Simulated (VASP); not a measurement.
# SrPd5 (P6/mmm) in VASP: notebook

Runs on SrPd5. Level: PBEsol. Tasks: single point.

Program: VASP 6.6.1. These are calculated values, not measurements. Logs are shortened: lines on timing, memory, paths and dates and some standing lists are left out, and cuts for length are marked.

## (1) The cell of the first run

Symmetry: P6/mmm, No. 191, hexagonal system. Conventional cell: a = 5.292 Å, b = 5.292 Å, c = 4.318 Å, α = 90.00°, β = 90.00°, γ = 120.00°. Within 4.0 Å of Sr (site symmetry 6/mmm) lie 18 Pd at 3.06 to 3.41 Å. Within 3.5 Å of Pd (site symmetry -6m2) lie 9 Pd at 2.64 to 3.06 Å and 3 Sr at 3.06 Å. Pd (site symmetry mmm) has 8 Pd at 2.64 to 2.65 Å and 4 Sr at 3.41 Å within 3.5 Å.

## (2) Single point, PBEsol

The input, INCAR:

```
ALGO = Normal
EDIFF = 1E-7
ENCUT = 520
GGA = PS
ISIF = 2
ISMEAR = -1
LASPH = T
LCHARG = T
LELF = T
LREAL = F
LVHAR = T
LWAVE = F
NBANDS = 39
NELM = 80
PREC = Accurate
SIGMA = 0.1
```

The input, KPOINTS:

```
k-points
0
Gamma
  5 5 5
```

The input, POSCAR:

```
SrPd5
1.0
    5.2917450827      0.0000000000      0.0000000000
   -2.6458725414      4.5827859192      0.0000000000
    0.0000000000      0.0000000000      4.3175449384
Sr Pd
1 5
Direct
    0.0000000000      0.0000000000      0.0000000000
    0.3333333333      0.6666666667      0.0000000000
    0.6666666667      0.3333333333      0.0000000000
    0.5000000000      0.0000000000      0.5000000000
    0.5000000000      0.5000000000      0.5000000000
    0.0000000000      0.5000000000      0.5000000000
```

Potentials or basis: VASP PAW PBE potentials, release 64 (Sr_sv, Pd).

Run with:

```bash
$ cat potpaw_PBE.64/Sr_sv/POTCAR potpaw_PBE.64/Pd/POTCAR > POTCAR
$ mpirun -np 1 vasp_std > vasp.out
```

OUTCAR:

```text
EDIFF = 1E-7
   ENCUT = 520
   GGA = PS
   ISIF = 2
   ISMEAR = -1
   LASPH = T
   LREAL = F
   NELM = 80
   PREC = Accurate

 ion  position               nearest neighbor table
   1  0.000  0.000  0.000-   2 3.06   3 3.06   3 3.06   2 3.06   3 3.06   2 3.06   4 3.41   4 3.41
                             4 3.41   4 3.41   5 3.41   5 3.41   5 3.41   5 3.41   6 3.41   6 3.41
   2  0.333  0.667  0.000-   6 2.64   6 2.64   5 2.64   5 2.64   4 2.64   4 2.64   3 3.06   1 3.06
                             1 3.06   3 3.06   3 3.06   1 3.06
   3  0.667  0.333  0.000-   6 2.64   6 2.64   5 2.64   5 2.64   4 2.64   4 2.64   2 3.06   1 3.06
                             1 3.06   2 3.06   2 3.06   1 3.06
   4  0.500  0.000  0.500-   2 2.64   3 2.64   2 2.64   3 2.64   6 2.65   6 2.65   5 2.65   5 2.65
                             1 3.41   1 3.41   1 3.41   1 3.41
   5  0.500  0.500  0.500-   2 2.64   3 2.64   2 2.64   3 2.64   6 2.65   6 2.65   4 2.65   4 2.65
                             1 3.41   1 3.41   1 3.41   1 3.41
   6  0.000  0.500  0.500-   2 2.64   3 2.64   2 2.64   3 2.64   5 2.65   5 2.65   4 2.65   4 2.65
                             1 3.41   1 3.41   1 3.41   1 3.41

  LATTYP: Found a hexagonal cell.
 ALAT       =     5.2917450827
 C/A-ratio  =     0.8159019134

  Lattice vectors:

 A1 = (   5.2917450827,   0.0000000000,   0.0000000000)
 A2 = (  -2.6458725414,   4.5827859192,   0.0000000000)
 A3 = (   0.0000000000,   0.0000000000,   4.3175449384)

Analysis of symmetry for initial positions (statically):
=====================================================================
 Subroutine PRICEL returns:
 Original cell was already a primitive cell.

 Routine SETGRP: Setting up the symmetry group for a
 hexagonal supercell.

 Subroutine GETGRP returns: Found 24 space group operations
 (whereof 24 operations were pure point group operations)
 out of a pool of 24 trial point group operations.

The static configuration has the point symmetry D_6h.

Analysis of symmetry for dynamics (positions and initial velocities):
=====================================================================
 Subroutine PRICEL returns:
 Original cell was already a primitive cell.

 Routine SETGRP: Setting up the symmetry group for a
 hexagonal supercell.

 Subroutine GETGRP returns: Found 24 space group operations
 (whereof 24 operations were pure point group operations)
 out of a pool of 24 trial point group operations.

The dynamic configuration has the point symmetry D_6h.

 Subroutine INISYM returns: Found 24 space group operations
 (whereof 24 operations are pure point group operations),
 and found     1 'primitive' translations

----------------------------------------------------------------------------------------

                                     Primitive cell

  volume of cell :     104.7045

  direct lattice vectors                    reciprocal lattice vectors
     5.291745083  0.000000000  0.000000000     0.188973578  0.109103940  0.000000000
    -2.645872541  4.582785919  0.000000000     0.000000000  0.218207880  0.000000000
     0.000000000  0.000000000  4.317544938     0.000000000  0.000000000  0.231613108

  length of vectors
     5.291745083  5.291745297  4.317544938     0.218207889  0.218207880  0.231613108

  position of ions in fractional coordinates (direct lattice)
     0.000000000  0.000000000  0.000000000
     0.333333333  0.666666667  0.000000000
     0.666666667  0.333333333  0.000000000
     0.500000000  0.000000000  0.500000000
     0.500000000  0.500000000  0.500000000
     0.000000000  0.500000000  0.500000000

  ion indices of the primitive-cell ions
   primitive index   ion index
                 1           1
                 2           2
                 3           3
                 4           4
                 5           5
                 6           6

----------------------------------------------------------------------------------------

 KPOINTS: k-points

Automatic generation of k-mesh.
 Grid dimensions read from file:
 generate k-points for:    5    5    5

 Generating k-lattice:

  Cartesian coordinates                     Fractional coordinates (reciprocal lattice)
     0.037794716  0.021820788  0.000000000     0.200000000  0.000000000  0.000000000
     0.000000000  0.043641576  0.000000000     0.000000000  0.200000000  0.000000000
     0.000000000  0.000000000  0.046322622     0.000000000  0.000000000  0.200000000

  Length of vectors
     0.043641578  0.043641576  0.046322622

  Shift w.r.t. Gamma in fractional coordinates (k-lattice)
     0.000000000  0.000000000  0.000000000

 Subroutine IBZKPT returns following result:
 ===========================================

 Found     15 irreducible k-points:

 Following reciprocal coordinates:
            Coordinates               Weight
  0.000000  0.000000  0.000000      1.000000
  0.200000  0.000000  0.000000      6.000000
  0.400000  0.000000  0.000000      6.000000
  0.200000  0.200000  0.000000      6.000000
  0.400000  0.200000  0.000000      6.000000
  0.000000  0.000000  0.200000      2.000000
  0.200000  0.000000  0.200000     12.000000
  0.400000  0.000000  0.200000     12.000000
  0.200000  0.200000  0.200000     12.000000
  0.400000  0.200000  0.200000     12.000000
  0.000000  0.000000  0.400000      2.000000
  0.200000  0.000000  0.400000     12.000000
  0.400000  0.000000  0.400000     12.000000
  0.200000  0.200000  0.400000     12.000000
  0.400000  0.200000  0.400000     12.000000
   k-points           NKPTS =     15   k-points in BZ     NKDIM =     15   number of bands    NBANDS=     39
   number of dos      NEDOS =    301   number of ions     NIONS =      6
   total plane-waves  NPLWV =  51200
   dimension x,y,z NGX =    40 NGY =   40 NGZ =   32
   dimension x,y,z NGXF=    80 NGYF=   80 NGZF=   64
   ions per type =               1   5
   NGX,Y,Z   is equivalent  to a cutoff of  12.57, 12.57, 12.32 a.u.
   NGXF,Y,Z  is equivalent  to a cutoff of  25.13, 25.13, 24.64 a.u.
 SYSTEM =  unknown system
   PREC   = accura    normal or accurate (medium, high low for compatibility)
   ISTART =      0    job   : 0-new  1-cont  2-samecut
   ICHARG =      2    charge: 1-file 2-atom 10-const
   ISPIN  =      1    spin polarized calculation?
   LNONCOLLINEAR =      F non collinear calculations
   LSORBIT =      F    spin-orbit coupling
   LASPH  =      T    aspherical Exc in radial PAW
   ENCUT  =  520.0 eV  38.22 Ry    6.18 a.u.   9.84  9.84  8.03*2*pi/ulx,y,z
   NELM   =     80;   NELMIN=  2; NELMDL= -5     # of ELM steps
   EDIFF  = 0.1E-06   stopping-criterion for ELM
   LREAL  =      F    real-space projection
   EDIFFG = 0.1E-05   stopping-criterion for IOM
   NSW    =      0    number of steps for IOM
   IBRION =     -1    ionic relax: 0-MD 1-quasi-New 2-CG
   NFREE  =      0    steps in history (QN), initial steepest desc. (CG)
   ISIF   =      2    stress and relaxation
   ISYM   =      2    0-nonsym 1-usesym 2-fastsym
   POTIM  = 0.5000    time-step for ionic-motion
   TEBEG  =    0.0;   TEEND  =   0.0 temperature during run
   PSTRESS=    0.0 pullay stress
   NELECT =      60.0000    total number of electrons
   NUPDOWN=      -1.0000    fix difference up-down
   EMIN   =  10.00;   EMAX   =-10.00  energy-range for DOS
   EFERMI =   0.00;   METHOD = LEGACY
   ISMEAR =    -1;   SIGMA  =   0.10  broadening in eV -4-tet -1-fermi 0-gaus
   EFERMI_NEDOS =   21; number of points for ismear=-14 and -15
   IALGO  =     38    algorithm
   IMIX   =      4    mixing-type and parameters
     AMIX     =   0.40;   BMIX     =  1.00
     AMIX_MAG =   1.60;   BMIX_MAG =  1.00
  volume/ion in A,a.u.               =      17.45       117.76
  Fermi-wavevector in a.u.,A,eV,Ry     =   1.359785  2.569620 25.157366  1.849014
  Thomas-Fermi vector in A             =   2.486503
   LORBIT       =      0    0 simple, 1 ext, 2 COOP (PROOUT), +10 PAW based schemes
   GGA     = PS    functional components
   LHFCALC =     F    Hartree Fock is set to
   AEXX    =    0.0000 exact exchange contribution
   IVDW    =     0    specifies the selected vdW correction
   LEPSILON=     F    determine dielectric tensor
   LRPA    =     F    only Hartree local field effects (RPA)
 non-spin polarized calculation
  energy-cutoff  :      520.00
  volume of cell :      104.70
 maximum number of plane-waves:      2829
 NGX is ok and might be reduce to    40
   NGX = 19   NGY = 19   NGZ = 17

 number of electron      59.9999987 magnetization

 Free energy of the ion-electron system (eV)
  ---------------------------------------------------
  ext. energy  EPLUGINS =         0.00000000
  ---------------------------------------------------
  free energy    TOTEN  =       -33.70284282 eV

  energy without entropy =      -33.53630273  energy(sigma->0) =      -33.61957278

 E-fermi :   7.5834     XC(G=0): -12.1645

 val. band max:        7.5728023192   @ k =   0.4000   0.0000   0.4000
 cond. band min:       7.6294919021   @ k =   0.2000   0.0000   0.2000
 fundamental gap:      0.0566895828
 Fermi energy:         7.5834374268

 k-point     1 :       0.0000    0.0000    0.0000
  band No.  band energies     occupation
      1     -26.4979      2.00000
      2      -8.6734      2.00000
      3      -8.6734      2.00000
      4      -8.5797      2.00000
      5       0.6582      2.00000
      6       2.1406      2.00000
[... 31 lines left out ...]
     38      13.8776      0.00000
     39      13.8776      0.00000

 k-point     2 :       0.2000    0.0000    0.0000
  band No.  band energies     occupation
      1     -26.4974      2.00000
      2      -8.6884      2.00000
      3      -8.6728      2.00000
      4      -8.5820      2.00000
      5       0.9649      2.00000
      6       2.4193      2.00000
[... 31 lines left out ...]
     38      13.7566      0.00000
     39      14.2388      0.00000

 k-point     3 :       0.4000    0.0000    0.0000
  band No.  band energies     occupation
      1     -26.4964      2.00000
      2      -8.7114      2.00000
      3      -8.6718      2.00000
      4      -8.5857      2.00000
      5       1.6596      2.00000
      6       2.9663      2.00000
[... 31 lines left out ...]
     38      14.9693      0.00000
     39      15.0078      0.00000

 k-point     4 :       0.2000    0.2000    0.0000
  band No.  band energies     occupation
      1     -26.4966      2.00000
      2      -8.7021      2.00000
      3      -8.6769      2.00000
      4      -8.5850      2.00000
      5       1.4950      2.00000
      6       2.8544      2.00000
[... 31 lines left out ...]
     38      14.6875      0.00000
     39      15.1160      0.00000
[... 376 lines left out ...]
     38      13.6861      0.00000
     39      14.5892      0.00000

 k-point    14 :       0.2000    0.2000    0.4000
  band No.  band energies     occupation
      1     -26.4924      2.00000
      2      -8.6927      2.00000
      3      -8.6830      2.00000
      4      -8.6671      2.00000
      5       2.2752      2.00000
      6       2.4078      2.00000
[... 31 lines left out ...]
     38      14.2630      0.00000
     39      14.3975      0.00000

 k-point    15 :       0.4000    0.2000    0.4000
  band No.  band energies     occupation
      1     -26.4921      2.00000
      2      -8.6890      2.00000
      3      -8.6848      2.00000
      4      -8.6685      2.00000
      5       2.5377      2.00000
      6       2.6733      2.00000
[... 31 lines left out ...]
     38      13.6068      0.00000
     39      14.4607      0.00000

------------------------ aborting loop because EDIFF is reached ----------------------------------------

  FORCE on cell =-STRESS in cart. coord.  units (eV):
  Direction    XX          YY          ZZ          XY          YZ          ZX
  --------------------------------------------------------------------------------------
  -------------------------------------------------------------------------------------
  Total        3.2332695      3.2332698      3.6603733     -0.0000000     -0.0000000      0.0000000
  in kB       49.4751513     49.4751567     56.0106491     -0.0000000     -0.0000000      0.0000000
  external PRESSURE =      51.6536524 kB  Pullay stress =       0.0000000 kB

 VOLUME and BASIS-vectors are now :
 -----------------------------------------------------------------------------
  energy-cutoff  :      520.00
  volume of cell :      104.70
      direct lattice vectors                 reciprocal lattice vectors
     5.291745083  0.000000000  0.000000000     0.188973578  0.109103940  0.000000000
    -2.645872541  4.582785919  0.000000000     0.000000000  0.218207880  0.000000000
     0.000000000  0.000000000  4.317544938     0.000000000  0.000000000  0.231613108

 POSITION                                       TOTAL-FORCE (eV/Angst)
 -----------------------------------------------------------------------------------
      0.00000      0.00000      0.00000        -0.000000      0.000000     -0.000000
     -0.00000      3.05519      0.00000         0.000000      0.000000      0.000000
      2.64587      1.52760      0.00000        -0.000000     -0.000000     -0.000000
      2.64587      0.00000      2.15877        -0.000000      0.000000     -0.000000
      1.32294      2.29139      2.15877        -0.000000      0.000000     -0.000000
     -1.32294      2.29139      2.15877        -0.000000      0.000000     -0.000000
 -----------------------------------------------------------------------------------
    total drift:                               -0.000000     -0.000000     -0.000000

  FREE ENERGIE OF THE ION-ELECTRON SYSTEM (eV)
  ---------------------------------------------------
  free  energy   TOTEN  =       -33.7028428246 eV

  energy  without entropy=      -33.5363027339  energy(sigma->0) =      -33.61957278
```

Wall time 51 s (1 thread of AMD EPYC 7R13 (Zen 3), shared host); peak memory 0.2 GiB.

What came out:

```
Free energy            : -33.7028 eV
Pressure               : 5.2 GPa
Band gap on the k mesh : zero (bands 30 and 31 overlap by 0.54 eV)
```

Stress tensor (GPa, compression positive):
```
4.95 0.00 0.00
0.00 4.95 0.00
0.00 0.00 5.60
```

Caveat: the cell stands under pressure; the PAW data sets were made with another functional, which shifts forces and pressure a little.

## (3) Single point, PBEsol

This run uses another cell than the first one, of 18.00 Å³/atom.

The input, INCAR:

```
SYSTEM = SrPd5
PREC = Accurate ; ENCUT = 520
EDIFF = 1E-7 ; ISMEAR = -1
SIGMA = 0.1 ; LREAL = .FALSE.
LASPH = .TRUE. ; NELM = 60
ALGO = Normal ; ISIF = 2
LWAVE = .FALSE. ; LCHARG = .FALSE.
GGA = PS ; NBANDS = 39
```

The input, KPOINTS:

```
Automatic mesh
0
G
  5 5 5
  0 0 0
```

POSCAR, as its differences from that of step 2:

```diff
@@ -2,5 +2,5 @@
 1.0
-    5.2917450827      0.0000000000      0.0000000000
-   -2.6458725414      4.5827859192      0.0000000000
-    0.0000000000      0.0000000000      4.3175449384
+    5.3468713946      0.0000000000      0.0000000000
+   -2.6734356973      4.6305267083      0.0000000000
+    0.0000000000      0.0000000000      4.3625226018
 Sr Pd
```

Potentials or basis: VASP PAW PBE potentials, release 64 (Sr_sv, Pd).

Run with:

```bash
$ cat potpaw_PBE.64/Sr_sv/POTCAR potpaw_PBE.64/Pd/POTCAR > POTCAR
$ mpirun -np 1 vasp_std > vasp.out
```

Wall time 50 s (1 thread of AMD EPYC 7R13 (Zen 3), shared host); peak memory 0.21 GiB.

Results (log left out):

| Item | Value |
| --- | --- |
| Free energy | -33.7631 eV |
| Pressure | 0.7 GPa |
| Band gap on the k mesh | zero (bands 30 and 31 overlap by 0.51 eV) |

Levels at points of the mesh, in eV from the Fermi level:
| k point | band 28 | band 29 | band 30 | band 31 | band 32 | band 33 |
| --- | --- | --- | --- | --- | --- | --- |
| (0.00, 0.00, 0.00) | 0.27 | 0.27 | 0.39 | 2.17 | 2.34 | 2.92 |

Caveat: the PAW data sets were made with another functional, which shifts forces and pressure a little.
